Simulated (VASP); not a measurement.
# SnClF (P4mm) in VASP: notebook, part 2 of 2

VASP 6.6.1.

## (3) Single point, PBEsol (all F atoms moved +0.037 Å, as atom 5 along Cartesian [0 0 1])

The input, INCAR:

```
PREC = Accurate
ENCUT = 520
EDIFF = 1E-6
ISMEAR = 0
SIGMA = 0.05
LREAL = F
LASPH = T
NELM = 60
ALGO = Normal
ISIF = 2
LWAVE = F
LCHARG = T
GGA = PS
LELF = T
LVHAR = T
NBANDS = 37
```

The input, KPOINTS:

```
regular mesh
0
Gamma
  8 8 4
```

The input, POSCAR:

```
SnClF
1.0
    3.9712586655      0.0000000000      0.0000000000
    0.0000000000      3.9712586655      0.0000000000
    0.0000000000      0.0000000000      7.2420017858
Sn Cl F
2 2 2
Direct
    0.0000000000      0.5000000000      0.7959391445
    0.5000000000      0.0000000000      0.2040608555
    0.5000000000      0.0000000000      0.6512405411
    0.0000000000      0.5000000000      0.3487594589
    0.5000000000      0.5000000000      0.0051781263
    0.0000000000      0.0000000000      0.0051781263
```

Potentials or basis: VASP PAW PBE potentials, release 64 (Sn_d, Cl, F).

Command:

```sh
> cat potpaw_PBE.64/Sn_d/POTCAR potpaw_PBE.64/Cl/POTCAR potpaw_PBE.64/F/POTCAR > POTCAR
> mpirun -np 1 vasp_std > vasp.out
```

OUTCAR:

```text
PREC = Accurate
   ENCUT = 520
   EDIFF = 1E-6
   ISMEAR = 0
   LREAL = F
   LASPH = T
   NELM = 60
   ISIF = 2
   GGA = PS

 ion  position               nearest neighbor table
   1  0.000  0.500  0.796-   5 2.50   6 2.50   6 2.50   5 2.50   3 3.00   3 3.00   3 3.00   3 3.00

   2  0.500  0.000  0.204-   5 2.45   6 2.45   5 2.45   6 2.45   4 3.00   4 3.00   4 3.00   4 3.00

   3  0.500  0.000  0.651-   1 3.00   1 3.00   1 3.00   1 3.00
   4  0.000  0.500  0.349-   2 3.00   2 3.00   2 3.00   2 3.00
   5  0.500  0.500  0.005-   2 2.45   2 2.45   1 2.50   1 2.50
   6  0.000  0.000  0.005-   2 2.45   2 2.45   1 2.50   1 2.50

  LATTYP: Found a simple tetragonal cell.
[... 1169 lines left out ...]
  Total       -0.0504008     -0.0504008     -0.0687822      0.0000000      0.0000000      0.0000000
  in kB       -0.7070219     -0.7070219     -0.9648761      0.0000000      0.0000000      0.0000000
  external PRESSURE =      -0.7929733 kB  Pullay stress =       0.0000000 kB

 VOLUME and BASIS-vectors are now :
 -----------------------------------------------------------------------------
  energy-cutoff  :      520.00
  volume of cell :      114.21
      direct lattice vectors                 reciprocal lattice vectors
     3.971258666  0.000000000  0.000000000     0.251809334  0.000000000  0.000000000
     0.000000000  3.971258666  0.000000000     0.000000000  0.251809334  0.000000000
     0.000000000  0.000000000  7.242001786     0.000000000  0.000000000  0.138083368

 POSITION                                       TOTAL-FORCE (eV/Angst)
 -----------------------------------------------------------------------------------
      0.00000      1.98563      5.76419         0.000000      0.000000      0.046557
      1.98563      0.00000      1.47781         0.000000      0.000000      0.105439
      1.98563      0.00000      4.71629         0.000000      0.000000      0.090376
      0.00000      1.98563      2.52572         0.000000      0.000000      0.107398
      1.98563      1.98563      0.03750         0.000000      0.000000     -0.174885
      0.00000      0.00000      0.03750         0.000000      0.000000     -0.174885
 -----------------------------------------------------------------------------------
    total drift:                                0.000000     -0.000000     -0.000326

  FREE ENERGIE OF THE ION-ELECTRON SYSTEM (eV)
  ---------------------------------------------------
  free  energy   TOTEN  =       -26.1545852802 eV

  energy  without entropy=      -26.1545852802  energy(sigma->0) =      -26.15458528
```

OSZICAR:

```text
N       E                     dE             d eps       ncg     rms          rms(c)
DAV:   1     0.658716092126E+03    0.65872E+03   -0.26429E+04  3597   0.202E+03
DAV:   2     0.822081655390E+02   -0.57651E+03   -0.55184E+03  3514   0.587E+02
DAV:   3    -0.220610741914E+02   -0.10427E+03   -0.10112E+03  3897   0.195E+02
DAV:   4    -0.277259490584E+02   -0.56649E+01   -0.56210E+01  3815   0.490E+01
DAV:   5    -0.278911225284E+02   -0.16517E+00   -0.16511E+00  4040   0.915E+00    0.844E+00
DAV:   6    -0.262060809434E+02    0.16850E+01   -0.54810E+00  4511   0.172E+01    0.403E+00
DAV:   7    -0.261697567528E+02    0.36324E-01   -0.65318E-01  3724   0.425E+00    0.239E+00
DAV:   8    -0.261563871562E+02    0.13370E-01   -0.14048E-01  4202   0.231E+00    0.639E-01
DAV:   9    -0.261540393219E+02    0.23478E-02   -0.20302E-02  4698   0.122E+00    0.261E-01
DAV:  10    -0.261544448637E+02   -0.40554E-03   -0.52808E-03  4115   0.519E-01    0.750E-02
DAV:  11    -0.261545495627E+02   -0.10470E-03   -0.25796E-04  4360   0.107E-01    0.408E-02
DAV:  12    -0.261545869032E+02   -0.37341E-04   -0.61644E-05  3728   0.478E-02    0.102E-02
DAV:  13    -0.261545853681E+02    0.15352E-05   -0.98911E-06  4189   0.253E-02    0.277E-03
DAV:  14    -0.261545852802E+02    0.87869E-07   -0.10005E-06  2512   0.777E-03
   1 F= -.26154585E+02 E0= -.26154585E+02  d E =-.178641E-15
```

stdout:

```text
POSCAR found type information on POSCAR SnClF
 POSCAR found :  3 types and       6 ions
 scaLAPACK will be used
 -----------------------------------------------------------------------------
|                                                                             |
|                                                                             |
|     You enforced a specific xc type in the INCAR file but a different       |
|     I HOPE YOU KNOW WHAT YOU ARE DOING!                                     |
|                                                                             |
 -----------------------------------------------------------------------------

 LDA part: xc-table for (Slater+PW92), standard interpolation
 POSCAR, INCAR and KPOINTS ok, starting setup
 FFT: planning ... GRIDC
 FFT: planning ... GRID_SOFT
 FFT: planning ... GRID
 WAVECAR not read
 entering main loop
```

Run time: 69 s. Hardware: 1 thread of Intel Xeon 6975P-C (Granite Rapids), shared host; peak memory 0.3 GiB.

What came out:

* Free energy: -26.1546 eV
* Pressure: -0.1 GPa
* Largest force: 0.175 eV/Å
* Band gap on the k mesh: 2.23 eV (least direct gap 2.72 eV)

Forces on the atoms (eV/Å):
```
Sn   0.000  0.000  0.047
Sn   0.000  0.000  0.105
Cl   0.000  0.000  0.090
Cl   0.000  0.000  0.107
F    0.000  0.000 -0.175
F    0.000  0.000 -0.175
```

Levels at points of the mesh, in eV from the valence-band top:
| k point | band 24 | band 25 | band 26 | band 27 | band 28 | band 29 | band 30 | band 31 | band 32 | band 33 |
| --- | --- | --- | --- | --- | --- | --- | --- | --- | --- | --- |
| (0.00, 0.00, 0.00) | -2.50 | -2.50 | -1.99 | -1.99 | -0.68 | 3.24 | 4.28 | 5.51 | 5.51 | 6.26 |
| (0.50, 0.00, 0.00) | -1.98 | -1.88 | -1.83 | -0.22 | 0.00 | 3.26 | 3.54 | 4.44 | 4.68 | 5.12 |
| (0.50, 0.50, 0.00) | -3.23 | -2.26 | -2.26 | -1.14 | -1.12 | 4.01 | 4.01 | 4.96 | 5.27 | 5.71 |
| (0.00, 0.00, 0.50) | -2.70 | -1.79 | -1.79 | -1.59 | -0.49 | 2.23 | 4.00 | 5.75 | 5.75 | 6.20 |
| (0.50, 0.00, 0.50) | -1.85 | -1.80 | -1.71 | -0.26 | -0.04 | 3.08 | 3.33 | 4.49 | 4.73 | 4.79 |
| (0.50, 0.50, 0.50) | -3.02 | -2.89 | -2.76 | -1.80 | -1.78 | 4.22 | 4.22 | 4.87 | 5.12 | 5.73 |

Caveat: the cell differs from its parent crystal (all F atoms moved +0.037 Å, as atom 5 along Cartesian [0 0 1]); the PAW data sets were made with another functional, which shifts forces and pressure a little; spin-orbit coupling is left out, which moves the levels of the heavy elements. A k mesh can miss the band edges.

## (4) Single point, PBEsol (all F atoms moved +0.013 Å, as atom 5 along Cartesian [0 0 1])

The input, INCAR:

```
SYSTEM = SnClF
  PREC = Accurate
  ENCUT = 520
  EDIFF = 1E-7
  ISMEAR = 0
  SIGMA = 0.05
  LREAL = .FALSE.
  LASPH = .TRUE.
  NELM = 60
  ALGO = Normal
  ISIF = 2
  LWAVE = .FALSE.
  LCHARG = .FALSE.
  GGA = PS
  NBANDS = 37
```

The input, KPOINTS:

```
regular mesh
0
G
  8 8 4
  0 0 0
```

Edit POSCAR of step 3 so:

```diff
@@ -12,3 +12,3 @@
     0.0000000000      0.5000000000      0.3487594589
-    0.5000000000      0.5000000000      0.0051781263
-    0.0000000000      0.0000000000      0.0051781263
+    0.5000000000      0.5000000000      0.0017260421
+    0.0000000000      0.0000000000      0.0017260421
```

Command:

```sh
> cat potpaw_PBE.64/Sn_d/POTCAR potpaw_PBE.64/Cl/POTCAR potpaw_PBE.64/F/POTCAR > POTCAR
> mpirun -np 1 vasp_std > vasp.out
```

Wall time 3.6 min (1 thread of Intel Xeon 8259CL, shared host); peak memory 0.31 GiB.

The run converged. Its results:

- Free energy: -26.1604 eV
- Pressure: -0.1 GPa
- Largest force: 0.058 eV/Å
- Band gap on the k mesh: 2.29 eV (least direct gap 2.72 eV)

Forces on the atoms (eV/Å):
```
Sn   0.000  0.000  0.002
Sn   0.000  0.000  0.048
Cl   0.000  0.000  0.027
Cl   0.000  0.000  0.039
F    0.000  0.000 -0.058
F    0.000  0.000 -0.058
```

Levels at points of the mesh, in eV from the valence-band top:
| k point | band 25 | band 26 | band 27 | band 28 | band 29 | band 30 | band 31 | band 32 |
| --- | --- | --- | --- | --- | --- | --- | --- | --- |
| (0.00, 0.00, 0.00) | -2.42 | -1.93 | -1.93 | -0.61 | 3.31 | 4.35 | 5.60 | 5.60 |
| (0.50, 0.00, 0.00) | -1.85 | -1.81 | -0.08 | 0.00 | 3.42 | 3.52 | 4.59 | 4.67 |
| (0.50, 0.50, 0.00) | -2.20 | -2.20 | -1.07 | -1.07 | 4.09 | 4.09 | 5.13 | 5.23 |
| (0.00, 0.00, 0.50) | -1.73 | -1.73 | -1.52 | -0.42 | 2.29 | 4.07 | 5.87 | 5.87 |
| (0.50, 0.00, 0.50) | -1.70 | -1.67 | -0.12 | -0.05 | 3.23 | 3.32 | 4.64 | 4.72 |
| (0.50, 0.50, 0.50) | -2.77 | -2.73 | -1.74 | -1.73 | 4.30 | 4.30 | 5.02 | 5.10 |

Caveat: the cell differs from its parent crystal (all F atoms moved +0.013 Å, as atom 5 along Cartesian [0 0 1]); the PAW data sets were made with another functional, which shifts forces and pressure a little; spin-orbit coupling is left out, which moves the levels of the heavy elements. A k mesh can miss the band edges.

## (5) Overview

```csv
cell,gap on the mesh (eV),pressure (GPa),largest force (eV/Å)
"as given, atomic positions A",2.15,0.0,0.29
"as given, atomic positions B",2.23,-0.1,0.17
"as given, atomic positions C",2.29,-0.1,0.06
```

Alike in all rows: task single point; level PBEsol; potentials or basis VASP PAW PBE potentials, release 64 (Sn_d, Cl, F); no spin polarisation; k mesh 8 × 8 × 4; cutoff (eV) 520; smearing gaussian 0.05 eV.

Caveats: the PAW data sets were made with another functional, which shifts forces and pressure a little; spin-orbit coupling is left out, which moves the levels of the heavy elements.

Absolute energies hang on the potentials; compare differences alone.
